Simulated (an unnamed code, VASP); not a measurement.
# Cross-check of TiO2 between VASP and the unnamed code

Aim: how closely do two programs agree when they are given the same cell, functional and k mesh? The cell is taken from a series of runs on this material, whose earlier steps may have relaxed, scaled, displaced or heated it; both programs get it as it stands. Other levels of theory on this material are compared in a session of their own.

Calculated with the unnamed code; plane waves, with VASP 6.6.1 beside it; r2SCAN.

## (1) The starting structure

The cell holds 3 atoms: 1 Ti and 2 O. Cell: a = 2.989 Å, b = 2.989 Å, c = 16.930 Å, α = 90.0°, β = 90.0°, γ = 120.0°. Vacuum lies along c.

## (2) VASP: single point, r2SCAN

With cell and atoms fixed, the geometry can't cause a difference; cores, projectors, grids and the points listed under the comparison can.

Lines of VASP's logs that name or quote its potential files are left out.

INCAR reads:

```
SYSTEM = TiO2
PREC = Accurate
ENCUT = 580
EDIFF = 1E-06
NELM = 120
ISMEAR = 0
SIGMA = 0.01
LREAL = .FALSE.
ALGO = Normal
METAGGA = R2SCAN
LASPH = .TRUE.
NBANDS = 18
LORBIT = 11
LWAVE = .FALSE.
LCHARG = .FALSE.
ISIF = 2
GGA_COMPAT = .FALSE.
EFERMI = MIDGAP
LMIXTAU = .TRUE.
KPAR = 2
```

POSCAR reads:

```
TiO2
1.0
    2.9891907318      0.0000000031      0.0000000000
   -1.4945953686      2.5887151090      0.0000000000
    0.0000000000      0.0000000000     16.9300000000
Ti O
1 2
Direct
    0.0000000000      0.0000000000      0.5000000000
    0.6666666667      0.3333333333      0.5570020487
    0.3333333333      0.6666666667      0.4429979513
```

KPOINTS reads:

```
Automatic mesh
0
Gamma
10 10 1
0 0 0
```

The projector-augmented-wave data sets are Ti_sv and O (PBE family, release 64).

Run with:

```sh
mpirun -np 2 vasp_std
```

Numbers of over 12 decimals in the logs are rounded to 6 here.

Log:

```text
[banner, memory and clock lines left out]
running    2 mpi-ranks, on    1 nodes
 distrk:  each k-point on    1 cores,    2 groups
 distr:  one band on    1 cores,    1 groups

 POSCAR found type information on POSCAR TiO
 POSCAR found :  2 types and       3 ions
|                                                                             |
|               ----> ADVICE to this user running VASP <----                  |
|                                                                             |
|     You enforced a specific xc type in the INCAR file but a different       |
|     [... a line on the potential file left out ...]
|     I HOPE YOU KNOW WHAT YOU ARE DOING!                                     |
|                                                                             |

 LDA part: xc-table for (None), standard interpolation
 POSCAR, INCAR and KPOINTS ok, starting setup
 FFT: planning ... GRIDC
 FFT: planning ... GRID_SOFT
 FFT: planning ... GRID
 WAVECAR not read
 entering main loop
       N       E                     dE             d eps       ncg     rms          rms(c)
DAV:   1     0.258217219042E+03    0.25822E+03   -0.13003E+04   568   0.128E+03
DAV:   2    -0.109727767141E+02   -0.26919E+03   -0.26155E+03   666   0.359E+02
DAV:   3    -0.486455150070E+02   -0.37673E+02   -0.37524E+02   798   0.133E+02
DAV:   4    -0.501081269864E+02   -0.14626E+01   -0.14593E+01   708   0.243E+01
DAV:   5    -0.501998604736E+02   -0.91733E-01   -0.91723E-01   744   0.481E+00    0.220E+01
DAV:   6    -0.387354887599E+02    0.11464E+02   -0.37712E+01   694   0.800E+01    0.758E+00
DAV:   7    -0.369186991325E+02    0.18168E+01   -0.47504E+00   610   0.181E+01    0.588E+00
DAV:   8    -0.373081853364E+02   -0.38949E+00   -0.30961E+00   594   0.234E+01    0.688E+00
DAV:   9    -0.354268123376E+02    0.18814E+01   -0.98820E-01   622   0.112E+01    0.167E+00
DAV:  10    -0.352439452988E+02    0.18287E+00   -0.10480E-01   622   0.366E+00    0.957E-01
DAV:  11    -0.349287013601E+02    0.31524E+00   -0.13472E-01   536   0.410E+00    0.225E-01
DAV:  12    -0.348380443745E+02    0.90657E-01   -0.59305E-02   518   0.299E+00    0.489E-01
DAV:  13    -0.348708576385E+02   -0.32813E-01   -0.28530E-03   570   0.664E-01    0.485E-01
DAV:  14    -0.344037759218E+02    0.46708E+00   -0.21966E-01   582   0.447E+00    0.279E-01
[...]
DAV:  43    -0.343814813140E+02   -0.31385E-04   -0.90892E-06   678   0.253E-02    0.128E-02
DAV:  44    -0.343814345487E+02    0.46765E-04   -0.58640E-06   578   0.215E-02    0.815E-03
DAV:  45    -0.343814365582E+02   -0.20095E-05   -0.35656E-06   530   0.187E-02    0.200E-03
DAV:  46    -0.343814092811E+02    0.27277E-04   -0.15161E-06   408   0.150E-02    0.144E-03
DAV:  47    -0.343814530112E+02   -0.43730E-04   -0.15569E-06   432   0.110E-02    0.880E-04
DAV:  48    -0.343814935911E+02   -0.40580E-04   -0.28763E-06   600   0.130E-02    0.151E-03
DAV:  49    -0.343815075771E+02   -0.13986E-04   -0.43958E-07   420   0.571E-03    0.161E-03
DAV:  50    -0.343815081313E+02   -0.55424E-06   -0.45685E-08   306   0.199E-03
   1 F= -.34381508E+02 E0= -.34381508E+02  d E =0.000000E+00
```

From OUTCAR (step 2):

```text
ion  position               nearest neighbor table
   1  0.000  0.000  0.500-   2 1.98   3 1.98   2 1.98   3 1.98   2 1.98   3 1.98
   2  0.667  0.333  0.557-   1 1.98   1 1.98   1 1.98
   3  0.333  0.667  0.443-   1 1.98   1 1.98   1 1.98

  LATTYP: Found a hexagonal cell.
 ALAT       =     2.9891907318
 C/A-ratio  =     5.6637402960

 Subroutine GETGRP returns: Found 12 space group operations
 (whereof 12 operations were pure point group operations)

The static configuration has the point symmetry D_3d.

 Found     14 irreducible k-points:

   k-points           NKPTS =     14   k-points in BZ     NKDIM =     14   number of bands    NBANDS=     18

   dimension x,y,z NGX =    24 NGY =   24 NGZ =  140
   dimension x,y,z NGXF=    48 NGYF=   48 NGZF=  280

   ENCUT  =  580.0 eV  42.63 Ry    6.53 a.u.   5.87  5.87 33.25*2*pi/ulx,y,z

   NELECT =      24.0000    total number of electrons

 k-points in reciprocal lattice and weights: Automatic mesh
   0.00000000  0.00000000  0.00000000       0.010
   0.10000000  0.00000000  0.00000000       0.060
   0.20000000  0.00000000  0.00000000       0.060
   0.30000000  0.00000000  0.00000000       0.060
   0.40000000  0.00000000  0.00000000       0.060
   0.50000000  0.00000000  0.00000000       0.030
   0.10000000  0.10000000  0.00000000       0.060
   0.20000000  0.10000000  0.00000000       0.120
   0.30000000  0.10000000  0.00000000       0.120
[...]
0.40000000  0.20000000  0.00000000       0.060
   0.30000000  0.30000000  0.00000000       0.060

 average (electrostatic) potential at core
       1 -90.5406       2 -82.6339       3 -82.6339

 E-fermi :  -4.1773

 k-point     1 :       0.0000    0.0000    0.0000
  band No.  band energies     occupation
    ...
      8      -9.4662      2.00000
      9      -9.3996      2.00000
     10      -6.3700      2.00000
     11      -5.9374      2.00000
     12      -5.9374      2.00000
     13      -2.6204      0.00000
     14      -2.6204      0.00000
     15      -0.8818      0.00000
     16       1.5482      0.00000
     17       1.5482      0.00000
    ...

 k-point     2 :       0.1000    0.0000    0.0000
  band No.  band energies     occupation
    ...
      8      -9.3639      2.00000
      9      -9.2591      2.00000
     10      -6.4450      2.00000
     11      -6.1452      2.00000
     12      -6.1429      2.00000
     13      -2.4914      0.00000
     14      -2.3916      0.00000
     15      -0.9277      0.00000
     16       1.2258      0.00000
     17       1.4807      0.00000
    ...

 k-point     3 :       0.2000    0.0000    0.0000
  band No.  band energies     occupation
    ...
      8      -9.1018      2.00000
      9      -8.9035      2.00000
     10      -7.4099      2.00000
     11      -6.5614      2.00000
     12      -5.8211      2.00000
     13      -2.2965      0.00000
     14      -1.9455      0.00000
     15      -1.0774      0.00000
     16       0.7120      0.00000
     17       1.3496      0.00000
    ...

  Total       -0.6803898     -0.6803898     -0.5915506      0.0000000      0.0000000      0.0000000
  in kB       -8.3209617     -8.3209617     -7.2344857      0.0000000      0.0000000      0.0000000
  external PRESSURE =      -7.9588030 kB  Pullay stress =       0.0000000 kB

  energy-cutoff  :      580.00
  volume of cell :      131.01
      direct lattice vectors                 reciprocal lattice vectors
     2.989190732  0.000000003  0.000000000     0.334538706  0.193146012  0.000000000
    -1.494595369  2.588715109  0.000000000    -0.000000000  0.386292024  0.000000000
     0.000000000  0.000000000 16.930000000     0.000000000  0.000000000  0.059066745

 POSITION                                       TOTAL-FORCE (eV/Angst)
 -----------------------------------------------------------------------------------
      0.00000      0.00000      8.46500         0.000000      0.000000      0.000000
      1.49460      0.86291      9.43004         0.000000     -0.000000     -0.260793
     -0.00000      1.72581      7.49996        -0.000000      0.000000      0.260793
 -----------------------------------------------------------------------------------
    total drift:                                0.000000     -0.000000      0.000000

  FREE ENERGIE OF THE ION-ELECTRON SYSTEM (eV)
  ---------------------------------------------------
  free  energy   TOTEN  =       -34.3815081313 eV

  energy  without entropy=      -34.3815081313  energy(sigma->0) =      -34.38150813

 total charge
# of ion       s       p       d       tot
------------------------------------------
    1        2.210   6.292   1.684  10.186
    2        1.578   3.490   0.000   5.068
    3        1.578   3.490   0.000   5.068
--------------------------------------------------
tot          5.365  13.272   1.684  20.321

[... 3 further parts left out ...]
```

## (3) the unnamed code: single point, r2SCAN

The unnamed code runs on its default PAW (the set named soft_2) files.

The same cell, functional and mesh now go to the unnamed code, which takes its cutoff from its data sets.

input.yaml reads:

```yaml
crystal:
  lattice:
    - [2.9891907318, 3.1e-09, 0.0]
    - [-1.4945953686, 2.588715109, 0.0]
    - [0.0, 0.0, 16.93]
  atoms:
    - { symbol: Ti, position: [0.0, 0.0, 0.500000151] }
    - { symbol: O, position: [0.6666666667, 0.3333333333, 0.5570020487] }
    - { symbol: O, position: [0.3333333333, 0.6666666667, 0.4429979513] }
kpoints:
  mp_grid: { grid: [10, 10, 1] }
scf:
  occupations: { method: fixed }
hamiltonian:
  xc: r2scan
  pseudopotentials: { kind: paw }
output:
  optics:
    e_range: [0, 12]
    de: 0.05
    sigma: 0.15
    nscf_kmesh: { grid: [18, 18, 1] }
    bands: { spectra_wanted_up_to: 12 }
```

Run with:

```sh
dft run input.yaml --threads 4 --pin off --max-ram 8192MiB --backend cpu --events-out ev --progress --plain --runs-dir out
```

Log:

```text
Warning: the atoms were moved onto the symmetric positions of the space group found under crystal.symmetry.tolerance 1.0e-5 (fractional; no operation is sought that the atoms, as they stand in a round, miss by more than twice it, and no atom is moved by as much as it), and the run uses the moved positions. Before a round's move an operation carried an atom to 3.41e-6 Å from where it should land, the largest such dist [...]
Engine: dft, x86_64-unknown-linux-gnu
Pseudopotentials: kind: paw
Pseudopotential: Ti, paw, valence charge 12, recommended cutoff 500 eV (meta_gga), Ti.paw
Pseudopotential: O, paw, valence charge 6, recommended cutoff 500 eV (meta_gga), O.paw
Functional definition: r2SCAN
  parameter k0 = 0.174
  parameter k1 = 0.065
  parameter a1 = 4.9479
  exchange = r2scan_x(k0 = k0, k1 = k1, a1 = a1)
  correlation = r2scan_c
Crystal: 3 atoms, lattice volume = 131.007 Å³
Basis set: ecut = 500 eV, 3361 PW (Γ), exchange–correlation on 96×96×500 points (64 copies of the dense FFT grid, shifted against one another)
Bands: 16, of which v1, the nominal top of the filled ones, is band 12 counted from 1 (11 counted from 0)
Symmetry: 12 space group operations
Space group: P-3m1 (ITA 164), of the structure as read, at distance tolerance 5.1e-5 Å
k-points: 14 of 100
Non-local potential: Ti, projectors of the file, l = 0: 3, l = 1: 2, l = 2: 3, l = 3: 1
Non-local potential: O, projectors of the file, l = 0: 2, l = 1: 2, l = 2: 1
PAW form: soft (Blöchl's): semilocal exchange-correlation on the pseudo side does not see the compensation charge
PAW frozen core: Ti, regenerated for the run's functional (the file was generated under x = pbe(κ = 0.804, μ = 0.219515), c = pbe(β = 0.066725))
PAW frozen core: O, regenerated for the run's functional (the file was generated under x = pbe(κ = 0.804, μ = 0.219515), c = pbe(β = 0.066725))
PAW one-centre angular grid: Ti, 590 points (default); XC on 160 Gauss nodes
PAW one-centre angular grid: O, 302 points (default); XC on 160 Gauss nodes
Initial density: superposition of atomic densities (neutral atoms: chi_scale 0, normalization atom), corrected by the library's trained network
Initial wavefunctions: pseudopotential atomic-orbital guess
Functional: x = r2scan, c = r2scan; τ floored in thin density (d = 2e-4 eV/Å³)
SCF iter   1: F=—  HF=-3645.754461 eV  |F-HF|=—  |Δ(HF+E_count)|=         —  Δρ=1.32e-2  dr2=2.76e-1  dr2_τ=1.86e-1  ethr=1.77e-3  ⟨swp⟩=4.8  Hψ=1152  notcnv=0  defer=18
preconditioner: auto → none  [insulator: Δε(μ)=3.612 eV  Ē_g=11.048 eV  n_scr=10 (ndim 8)  ℏωp=13.0 eV  f_vac=0.724  ε∞_Penn≈2.4]
SCF iter   2: F=—  HF=-3645.870582 eV  |F-HF|=—  |Δ(HF+E_count)|=   1.16e-1  Δρ=2.01e-2  dr2=5.56e-1  dr2_τ=5.61e-2  ethr=1.15e-3  ⟨swp⟩=3.0  Hψ=573  notcnv=0  defer=27
SCF iter   3: F=—  HF=-3645.779565 eV  |F-HF|=—  |Δ(HF+E_count)|=   9.10e-2  Δρ=5.02e-3  dr2=2.31e-2  dr2_τ=1.11e-3  ethr=1.15e-3  ⟨swp⟩=2.0  Hψ=335  notcnv=0  defer=16
SCF iter   4: F=—  HF=-3645.777625 eV  |F-HF|=—  |Δ(HF+E_count)|=   1.94e-3  Δρ=2.56e-3  dr2=8.83e-3  dr2_τ=6.09e-4  ethr=9.63e-5  ⟨swp⟩=2.1  Hψ=328  notcnv=0  defer=28
SCF iter   5: F=—  HF=-3645.776228 eV  |F-HF|=—  |Δ(HF+E_count)|=   1.40e-3  Δρ=3.85e-4  dr2=2.30e-4  dr2_τ=1.08e-5  ethr=3.68e-5  ⟨swp⟩=2.1  Hψ=327  notcnv=0  defer=28
SCF iter   6: F=—  HF=-3645.776301 eV  |F-HF|=—  |Δ(HF+E_count)|=   7.32e-5  Δρ=1.61e-4  dr2=2.09e-5  dr2_τ=3.47e-6  ethr=9.59e-7  ⟨swp⟩=2.1  Hψ=423  notcnv=0  defer=28
SCF iter   7: F=—  HF=-3645.776298 eV  |F-HF|=—  |Δ(HF+E_count)|=   2.84e-6  Δρ=6.91e-5  dr2=3.57e-6  dr2_τ=8.83e-7  ethr=8.72e-8  ⟨swp⟩=2.7  Hψ=418  notcnv=0  defer=22
SCF iter   8: F=—  HF=-3645.776302 eV  |F-HF|=—  |Δ(HF+E_count)|=   4.57e-6  Δρ=3.83e-5  dr2=1.28e-6  dr2_τ=1.01e-7  ethr=1.49e-8  ⟨swp⟩=2.3  Hψ=300  notcnv=0  defer=5
SCF iter   9: F=—  HF=-3645.776219 eV  |F-HF|=—  |Δ(HF+E_count)|=   8.36e-5  Δρ=1.58e-5  dr2=2.37e-7  dr2_τ=1.89e-8  ethr=5.34e-9  ⟨swp⟩=1.9  Hψ=242  notcnv=0  defer=4
SCF iter  10: F=—  HF=-3645.776219 eV  |F-HF|=—  |Δ(HF+E_count)|=   3.51e-8  Δρ=1.23e-6  dr2=9.41e-10  dr2_τ=4.37e-10  ethr=9.87e-10  ⟨swp⟩=2.2  Hψ=344  notcnv=0  defer=4
SCF iter  11: F=—  HF=-3645.776219 eV  |F-HF|=—  |Δ(HF+E_count)|=  5.91e-11  Δρ=2.86e-7  dr2=7.56e-11  dr2_τ=1.29e-11  ethr=3.92e-12  ⟨swp⟩=3.2  Hψ=459  notcnv=0  defer=4
SCF iter  12: F=-3645.776219 eV  HF=-3645.776219 eV  |F-HF|=1.36e-11  |Δ(HF+E_count)|=  5.09e-11  Δρ=9.79e-8  dr2=8.81e-12  dr2_τ=4.92e-13  ethr=1.00e-12  ⟨swp⟩=5.7  Hψ=786  notcnv=0
SCF 1 converged in 12 iterations: F = -3645.776219 eV  dr2 = 8.81e-12
  greatest PAW one-centre occupation: 1.000 electrons in one spin orbital (limit 2), on the Ti atom at site 0 (counted from 0), in its partial waves of l = 1
NSCF: frozen V_eff on 37 k-points
NSCF: frozen V_eff on 1 k-points
[...]
output.optics: what the bands over the 26 summed would add to eps1, eps2 and the energy-loss function is held between a lower and an upper bound (16 Lanczos steps). eps1, eps2 and their loss function (loss_summed_bands) are given on every row as the summed bands alone make them. Along an axis, on a row where the two bounds hold the loss function to about 1 % of the greater of itself and 0.5 % of |1/eps|, its cell (loss_completed) is given, with the completed eps1 and eps2 that it is formed of (a cell that is left empty reads nan in the table and null in the record). The two bounds hold it so along every axis on all 241 rows up to 12.000 eV. [rest of the remark cut]
SCF converged after 12 iterations
Free energy (F): -3645.776219 eV
Harris-Foulkes:  -3645.776219 eV  (|F-HF|=1.36e-11)
Internal energy: -3645.776219 eV  (E = F + TS)
E sigma→0 (E₀):  -3645.776219 eV
Fermi energy:    -4.707416 eV
--- Per-component energies (eV) ---
  E_band       = -528.239952
  E_kinetic    = 624.105021
  E_local      = -14591.758285  (includes V_loc(G=0)·N_el)
  E_nonlocal   = 96.090182
  E_hartree    = 6957.624511
  E_xc         = -240.949709
  E_vxc        = -346.534779  (∫ρ·V_xc dr)
  E_paw        = -1373.411128  (= ΣΔE_a)
  E_vpaw       = -248.714508  (= ΣTr[D̂ρ^β])
  E_aug_tail   = 0.002246  (compensation charges beyond the density's cutoff)
  E_vtau       = 23.321133  (kinetic-family band-sum trace: ∫τ·v_τ [+ j·A + Jᵃ·Aᵃ] dr)
  E_ewald      = 4882.838282
  E_core_change = -0.317339  (= ΣΔE_core)
  E_smearing   = -0.000000  (= −TS)
  E_closure    = 0.000000  (closes the sum)
  Σ components = -3645.776219   (vs F -3645.776219, Δ=0.00e0)
--- Band table (eV; the first three rows and the last of 14) ---
  k-point 0: bands = [... 8 lower, -8.3901, -5.3386, -4.9025, -4.9025, -1.6194, -1.6194, 0.1146, 2.5927]
  k-point 1: bands = [... 8 lower, -8.2494, -5.4113, -5.1117, -5.1112, -1.4892, -1.3917, 0.0691, 2.2702]
  k-point 2: bands = [... 8 lower, -7.8932, -6.3769, -5.5284, -4.7923, -1.2935, -0.9494, -0.0802, 1.7592]
  k-point 13: bands = [... 8 lower, -7.4125, -6.3016, -6.2087, -5.6527, -1.3637, -0.3969, -0.3206, 1.9396]
```

Wall time 15 s (4 threads of Intel Xeon 6975P-C (Granite Rapids), shared host); peak memory 1 GiB.

In the SCF lines HF is the Harris–Foulkes energy and dr2 the Hartree energy of the density residual, in eV; the loop may stop once dr2 is under the threshold and the program's other checks hold. Hψ counts applications of the Hamiltonian.

## (4) Side by side

Known differences besides the potentials themselves: VASP keeps PBE cores, the unnamed code makes them for the functional; fixed occupations in the unnamed code, narrow Gaussian smearing in VASP; the cutoff is 500 eV in the unnamed code and 580 eV in VASP; in our runs with r2SCAN, forces from VASP's data set Ti_sv part from the unnamed code's all-electron ones, so neither program is the reference here. Total energies have different zeros and are not compared.

Both answers:

```tsv
quantity	unnamed code	VASP	difference
gap on the k mesh (eV)	3.088	3.114	-0.026
```

A gap on the mesh is an upper bound, since the band edges may lie between its points. Where the cell holds vacuum, a pressure given here is an average over it and none of the material.

## (5) What came out

```json
{"difference in gap on the k mesh (single point, r2SCAN)": "-0.026 eV"}
```

The difference in gap on the k mesh is -0.026 eV (single point, r2SCAN), within the 0.08 eV picked in this series as the mark of a large difference. 3 further pairs of this series are not shown here. Such differences can come from data sets, numerical settings and the points named under the comparisons, not from the functional's error against experiment.

[Lines on the potential files, build, host, timing and source positions are cut from VASP's logs without a mark.]

[Logs are printed without paths, hosts, clocks, repeated set-up lines and the standing remarks that a program may print on its own settings, such as how far it seeks lower states.]

[Hosts, paths, dates, database ids (printed as entryN), source tags and the programs' standing remarks are cut or masked in the printed files.]

[VASP runs that did not converge can be left out without a line of their own.]
